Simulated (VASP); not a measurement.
# MgS (Fm-3m) in VASP: single point with HSE06

Aim: the single point of MgS with HSE06.

Everything below comes from runs of VASP 6.6.1. Logs are shortened: lines on timing, memory, paths and dates and some standing lists are left out, and cuts for length are marked.

**1. The cell of the first run**

The structure is cubic, space group Fm-3m (No. 225). Conventional cell: a = 5.182 Å, b = 5.182 Å, c = 5.182 Å, α = 90.00°, β = 90.00°, γ = 90.00°. Within 3.4 Å of Mg (site symmetry m-3m) lie 6 S at 2.59 Å. S (site symmetry m-3m) has 6 Mg at 2.59 Å within 3.4 Å.

**2. Single point, HSE06**

Contents of POSCAR:

```
MgS
1.0
    0.0000000000      2.5908465649      2.5908465649
    2.5908465649      0.0000000000      2.5908465649
    2.5908465649      2.5908465649      0.0000000000
Mg S
1 1
Direct
    0.0000000000      0.0000000000      0.0000000000
    0.5000000000      0.5000000000      0.5000000000
```

Contents of INCAR.step1:

```
SYSTEM = MgS
PREC = Accurate
ENCUT = 520
EDIFF = 1E-5
ISMEAR = -1
SIGMA = 0.01
LREAL = .False.
LASPH = .True.
NELM = 60
ALGO = Normal
ISIF = 2
LWAVE = .True.
LCHARG = .False.
NBANDS = 11
GGA = PE
LUSENCCL = .False.
```

Contents of INCAR.step2:

```
SYSTEM = MgS
PREC = Accurate
ENCUT = 520
EDIFF = 1E-7
ISMEAR = -1
SIGMA = 0.01
LREAL = .False.
LASPH = .True.
NELM = 60
ALGO = Normal
ISIF = 2
LWAVE = .False.
LCHARG = .False.
GGA = PE
LHFCALC = .True.
HFSCREEN = 0.2079
PRECFOCK = Normal
NBANDS = 11
ISTART = 1
LUSENCCL = .False.
```

Contents of KPOINTS:

```
Automatic mesh
0
Gamma
  6 6 6
  0 0 0
```

Potentials or basis: VASP PAW PBE potentials, release 64 (Mg, S).

Launch:

```bash
$ cat potpaw_PBE.64/Mg/POTCAR potpaw_PBE.64/S/POTCAR > POTCAR
$ cp INCAR.step1 INCAR
$ mpirun -np 1 vasp_std > vasp.out
$ cp INCAR.step2 INCAR
$ mpirun -np 1 vasp_std > vasp.out
```

OUTCAR:

```text
SYSTEM = MgS
   PREC = Accurate
   ENCUT = 520
   EDIFF = 1E-7
   ISMEAR = -1
   LREAL = .False.
   LASPH = .True.
   NELM = 60
   ISIF = 2
   GGA = PE
   LHFCALC = .True.
   HFSCREEN = 0.2079
   PRECFOCK = Normal
   ISTART = 1

 ion  position               nearest neighbor table
   1  0.000  0.000  0.000-   2 2.59   2 2.59   2 2.59   2 2.59   2 2.59   2 2.59
   2  0.500  0.500  0.500-   1 2.59   1 2.59   1 2.59   1 2.59   1 2.59   1 2.59

  LATTYP: Found a face centered cubic cell.
 ALAT       =     5.1816931298

  Lattice vectors:

 A1 = (   0.0000000000,   2.5908465649,   2.5908465649)
 A2 = (   2.5908465649,   0.0000000000,   2.5908465649)
 A3 = (   2.5908465649,   2.5908465649,   0.0000000000)

Analysis of symmetry for initial positions (statically):
=====================================================================
 Subroutine PRICEL returns:
 Original cell was already a primitive cell.

 Routine SETGRP: Setting up the symmetry group for a
 face centered cubic supercell.

 Subroutine GETGRP returns: Found 48 space group operations
 (whereof 48 operations were pure point group operations)
 out of a pool of 48 trial point group operations.

The static configuration has the point symmetry O_h .

Analysis of symmetry for dynamics (positions and initial velocities):
=====================================================================
 Subroutine PRICEL returns:
 Original cell was already a primitive cell.

 Routine SETGRP: Setting up the symmetry group for a
 face centered cubic supercell.

 Subroutine GETGRP returns: Found 48 space group operations
 (whereof 48 operations were pure point group operations)
 out of a pool of 48 trial point group operations.

The dynamic configuration has the point symmetry O_h .

 Subroutine INISYM returns: Found 48 space group operations
 (whereof 48 operations are pure point group operations),
 and found     1 'primitive' translations

----------------------------------------------------------------------------------------

                                     Primitive cell

  volume of cell :      34.7820

  direct lattice vectors                    reciprocal lattice vectors
     0.000000000  2.590846565  2.590846565    -0.192987113  0.192987113  0.192987113
     2.590846565  0.000000000  2.590846565     0.192987113 -0.192987113  0.192987113
     2.590846565  2.590846565  0.000000000     0.192987113  0.192987113 -0.192987113

  length of vectors
     3.664010350  3.664010350  3.664010350     0.334263486  0.334263486  0.334263486

  position of ions in fractional coordinates (direct lattice)
     0.000000000  0.000000000  0.000000000
     0.500000000  0.500000000  0.500000000

  ion indices of the primitive-cell ions
   primitive index   ion index
                 1           1
                 2           2

----------------------------------------------------------------------------------------

 KPOINTS: Automatic mesh

Automatic generation of k-mesh.
 Grid dimensions read from file:
 generate k-points for:    6    6    6

 Generating k-lattice:

  Cartesian coordinates                     Fractional coordinates (reciprocal lattice)
    -0.032164519  0.032164519  0.032164519     0.166666667  0.000000000  0.000000000
     0.032164519 -0.032164519  0.032164519     0.000000000  0.166666667  0.000000000
     0.032164519  0.032164519 -0.032164519     0.000000000  0.000000000  0.166666667

  Length of vectors
     0.055710581  0.055710581  0.055710581

  Shift w.r.t. Gamma in fractional coordinates (k-lattice)
     0.000000000  0.000000000  0.000000000

 Subroutine IBZKPT returns following result:
 ===========================================

 Found     16 irreducible k-points:

 Following reciprocal coordinates:
            Coordinates               Weight
  0.000000  0.000000  0.000000      1.000000
  0.166667  0.000000  0.000000      8.000000
  0.333333  0.000000  0.000000      8.000000
  0.500000  0.000000  0.000000      4.000000
  0.166667  0.166667  0.000000      6.000000
  0.333333  0.166667  0.000000     24.000000
[... 8 lines left out ...]
 -0.333333  0.333333  0.166667     24.000000
 -0.333333  0.500000  0.166667     12.000000
   k-points           NKPTS =     16   k-points in BZ     NKDIM =    216   number of bands    NBANDS=     11
   number of dos      NEDOS =    301   number of ions     NIONS =      2
   total plane-waves  NPLWV =  21952
   dimension x,y,z NGX =    28 NGY =   28 NGZ =   28
   dimension x,y,z NGXF=    56 NGYF=   56 NGZF=   56
   ions per type =               1   1
   NGX,Y,Z   is equivalent  to a cutoff of  12.70, 12.70, 12.70 a.u.
   NGXF,Y,Z  is equivalent  to a cutoff of  25.41, 25.41, 25.41 a.u.
 SYSTEM =  MgS
   PREC   = accura    normal or accurate (medium, high low for compatibility)
   ISTART =      1    job   : 0-new  1-cont  2-samecut
   ICHARG =      0    charge: 1-file 2-atom 10-const
   ISPIN  =      1    spin polarized calculation?
   LNONCOLLINEAR =      F non collinear calculations
   LSORBIT =      F    spin-orbit coupling
   LASPH  =      T    aspherical Exc in radial PAW
   ENCUT  =  520.0 eV  38.22 Ry    6.18 a.u.   6.81  6.81  6.81*2*pi/ulx,y,z
   NELM   =     60;   NELMIN=  2; NELMDL=  0     # of ELM steps
   EDIFF  = 0.1E-06   stopping-criterion for ELM
   LREAL  =      F    real-space projection
   EDIFFG = 0.1E-05   stopping-criterion for IOM
   NSW    =      0    number of steps for IOM
   IBRION =     -1    ionic relax: 0-MD 1-quasi-New 2-CG
   NFREE  =      0    steps in history (QN), initial steepest desc. (CG)
   ISIF   =      2    stress and relaxation
   ISYM   =      3    0-nonsym 1-usesym 2-fastsym
   POTIM  = 0.5000    time-step for ionic-motion
   TEBEG  =    0.0;   TEEND  =   0.0 temperature during run
   PSTRESS=    0.0 pullay stress
   NELECT =       8.0000    total number of electrons
   NUPDOWN=      -1.0000    fix difference up-down
   EMIN   =  10.00;   EMAX   =-10.00  energy-range for DOS
   EFERMI =   0.00;   METHOD = LEGACY
   ISMEAR =    -1;   SIGMA  =   0.01  broadening in eV -4-tet -1-fermi 0-gaus
   EFERMI_NEDOS =   21; number of points for ismear=-14 and -15
   IALGO  =     38    algorithm
   IMIX   =      1    mixing-type and parameters
     AMIX     =   0.40;   BMIX     =  1.00
     AMIX_MAG =   1.60;   BMIX_MAG =  1.00
  volume/ion in A,a.u.               =      17.39       117.36
  Fermi-wavevector in a.u.,A,eV,Ry     =   1.003044  1.895478 13.688773  1.006096
  Thomas-Fermi vector in A             =   2.135570
   LORBIT       =      0    0 simple, 1 ext, 2 COOP (PROOUT), +10 PAW based schemes
   GGA     = PE    functional components
   LHFCALC =     T    Hartree Fock is set to
   PRECFOCK=normal    Normal, Fast or Accurate (Low or Medium for compatibility)
   ENCUT4O =  -1.0   cutoff for four orbital integrals eV
   NKREDX  =     1    reduce k-point grid by
   NKREDY  =     1    reduce k-point grid by
   NKREDZ  =     1    reduce k-point grid by
   AEXX    =    0.2500 exact exchange contribution
   HFSCREEN=    0.2079 screening length (either q_TF or 0.3 A-1)
   HFSCREENC=   0.2079 screening length for correlation (either q_TF or 0.3 A-1)
   ENCUTFOCK=  -1.0 apply spherical cutoff to Coloumb kernel
   IVDW    =     0    specifies the selected vdW correction
   LEPSILON=     F    determine dielectric tensor
   LRPA    =     F    only Hartree local field effects (RPA)
 non-spin polarized calculation
  energy-cutoff  :      520.00
  volume of cell :       34.78
 maximum number of plane-waves:       960
  NGX = 24; NGY = 24; NGZ = 24

 number of electron       7.9999999 magnetization

 Free energy of the ion-electron system (eV)
  ---------------------------------------------------
  ext. energy  EPLUGINS =         0.00000000
  ---------------------------------------------------
  free energy    TOTEN  =        -9.88749823 eV

  energy without entropy =       -9.88749823  energy(sigma->0) =       -9.88749823

 E-fermi :   3.4341     XC(G=0):  -8.0900

 val. band max:        3.1751724398   @ k =   0.0000   0.0000   0.0000
 cond. band min:       6.9557891844   @ k =   0.5000   0.5000   0.0000
 fundamental gap:      3.7806167446
 Fermi energy:         3.4341119569

 k-point     1 :       0.0000    0.0000    0.0000
  band No.  band energies     occupation
      1     -10.8651      2.00000
      2       3.1752      2.00000
      3       3.1752      2.00000
      4       3.1752      2.00000
      5       8.0766      0.00000
      6      12.2738      0.00000
      7      12.2738      0.00000
      8      12.2738      0.00000
      9      14.8816      0.00000
     10      14.8816      0.00000
     11      16.9430      0.00000

 k-point     2 :       0.1667    0.0000    0.0000
  band No.  band energies     occupation
      1     -10.5702      2.00000
      2       1.4301      2.00000
      3       2.9872      2.00000
      4       2.9872      2.00000
      5       9.1708      0.00000
      6      12.0191      0.00000
      7      12.5819      0.00000
      8      12.5819      0.00000
      9      14.1417      0.00000
     10      14.1417      0.00000
     11      17.0994      0.00000

 k-point     3 :       0.3333    0.0000    0.0000
  band No.  band energies     occupation
      1      -9.8566      2.00000
      2      -1.0469      2.00000
      3       2.6595      2.00000
      4       2.6595      2.00000
      5       9.0210      0.00000
      6      11.6991      0.00000
      7      11.6991      0.00000
      8      14.0543      0.00000
      9      16.0954      0.00000
     10      16.0954      0.00000
     11      16.1288      0.00000

 k-point     4 :       0.5000    0.0000    0.0000
  band No.  band energies     occupation
      1      -9.3989      2.00000
      2      -2.1664      2.00000
      3       2.5142      2.00000
      4       2.5142      2.00000
      5       8.7506      0.00000
      6      11.2447      0.00000
      7      11.2447      0.00000
      8      14.9072      0.00000
      9      16.7782      0.00000
     10      19.1860      0.00000
     11      19.1860      0.00000

 k-point     5 :       0.1667    0.1667    0.0000
  band No.  band energies     occupation
      1     -10.4743      2.00000
      2       1.5493      2.00000
      3       2.5872      2.00000
      4       2.5872      2.00000
      5       9.7407      0.00000
      6      10.7319      0.00000
      7      12.3473      0.00000
      8      13.5159      0.00000
      9      13.5159      0.00000
     10      15.3750      0.00000
     11      18.9093      0.00000
[... 99 lines left out ...]
 k-point    13 :       0.5000    0.5000    0.0000
  band No.  band energies     occupation
      1      -8.9755      2.00000
      2      -1.4917      2.00000
      3       1.3000      2.00000
      4       1.3000      2.00000
      5       6.9558      0.00000
      6       8.4757      0.00000
      7      16.8293      0.00000
      8      17.5540      0.00000
      9      18.2285      0.00000
     10      18.2285      0.00000
     11      20.7184      0.00000

 k-point    14 :       0.5000    0.3333    0.1667
  band No.  band energies     occupation
      1      -9.3674      2.00000
      2      -0.8803      2.00000
      3       0.7517      2.00000
      4       1.8223      2.00000
      5       9.6165      0.00000
      6      10.8761      0.00000
      7      11.7200      0.00000
      8      14.4777      0.00000
      9      16.1816      0.00000
     10      19.5643      0.00000
     11      20.2423      0.00000

 k-point    15 :      -0.3333    0.3333    0.1667
  band No.  band energies     occupation
      1      -9.0552      2.00000
      2      -1.1571      2.00000
      3       0.1755      2.00000
      4       1.4400      2.00000
      5       9.6399      0.00000
      6      11.0548      0.00000
      7      13.1597      0.00000
      8      13.4389      0.00000
      9      16.8795      0.00000
     10      18.7415      0.00000
     11      20.5883      0.00000

 k-point    16 :      -0.3333    0.5000    0.1667
  band No.  band energies     occupation
      1      -8.9383      2.00000
      2      -0.9925      2.00000
      3       0.3180      2.00000
      4       0.7697      2.00000
      5       8.6786      0.00000
      6      10.4467      0.00000
      7      13.7168      0.00000
      8      14.3556      0.00000
      9      18.6616      0.00000
     10      19.8912      0.00000
     11      20.3530      0.00000

------------------------ aborting loop because EDIFF is reached ----------------------------------------

  FORCE on cell =-STRESS in cart. coord.  units (eV):
  Direction    XX          YY          ZZ          XY          YZ          ZX
  --------------------------------------------------------------------------------------
  -------------------------------------------------------------------------------------
  Total        0.0600935      0.0600935      0.0600935      0.0000000      0.0000000     -0.0000000
  in kB        2.7681056      2.7681056      2.7681056      0.0000000      0.0000000     -0.0000000
  external PRESSURE =       2.7681056 kB  Pullay stress =       0.0000000 kB

 VOLUME and BASIS-vectors are now :
 -----------------------------------------------------------------------------
  energy-cutoff  :      520.00
  volume of cell :       34.78
      direct lattice vectors                 reciprocal lattice vectors
     0.000000000  2.590846565  2.590846565    -0.192987113  0.192987113  0.192987113
     2.590846565  0.000000000  2.590846565     0.192987113 -0.192987113  0.192987113
     2.590846565  2.590846565  0.000000000     0.192987113  0.192987113 -0.192987113

 POSITION                                       TOTAL-FORCE (eV/Angst)
 -----------------------------------------------------------------------------------
      0.00000      0.00000      0.00000         0.000000     -0.000000      0.000000
      2.59085      2.59085      2.59085         0.000000      0.000000     -0.000000
 -----------------------------------------------------------------------------------
    total drift:                                0.000072      0.000100      0.000100

  FREE ENERGIE OF THE ION-ELECTRON SYSTEM (eV)
  ---------------------------------------------------
  free  energy   TOTEN  =        -9.8874982251 eV

  energy  without entropy=       -9.8874982251  energy(sigma->0) =       -9.88749823
```

Wall time 16 min (1 × NVIDIA H100 80GB with 1 thread of AMD EPYC 7R13 (Zen 3), shared host); peak memory 1.2 GiB.

What came out:

| Property | Result |
| --- | --- |
| Free energy | -9.8875 eV |
| Pressure | 0.3 GPa |
| Band gap on the k mesh | 3.78 eV (least direct gap 4.90 eV) |

Levels at points of the mesh, in eV from the valence-band top:
| k point | band 2 | band 3 | band 4 | band 5 | band 6 | band 7 |
| --- | --- | --- | --- | --- | --- | --- |
| (0.00, 0.00, 0.00) | 0.00 | 0.00 | 0.00 | 4.90 | 9.10 | 9.10 |
| (0.50, 0.00, 0.00) | -5.34 | -0.66 | -0.66 | 5.58 | 8.07 | 8.07 |
| (0.50, 0.50, 0.00) | -4.67 | -1.88 | -1.88 | 3.78 | 5.30 | 13.65 |

Caveat: the PAW data sets were made with another functional, which shifts forces and pressure a little. A k mesh can miss the band edges.
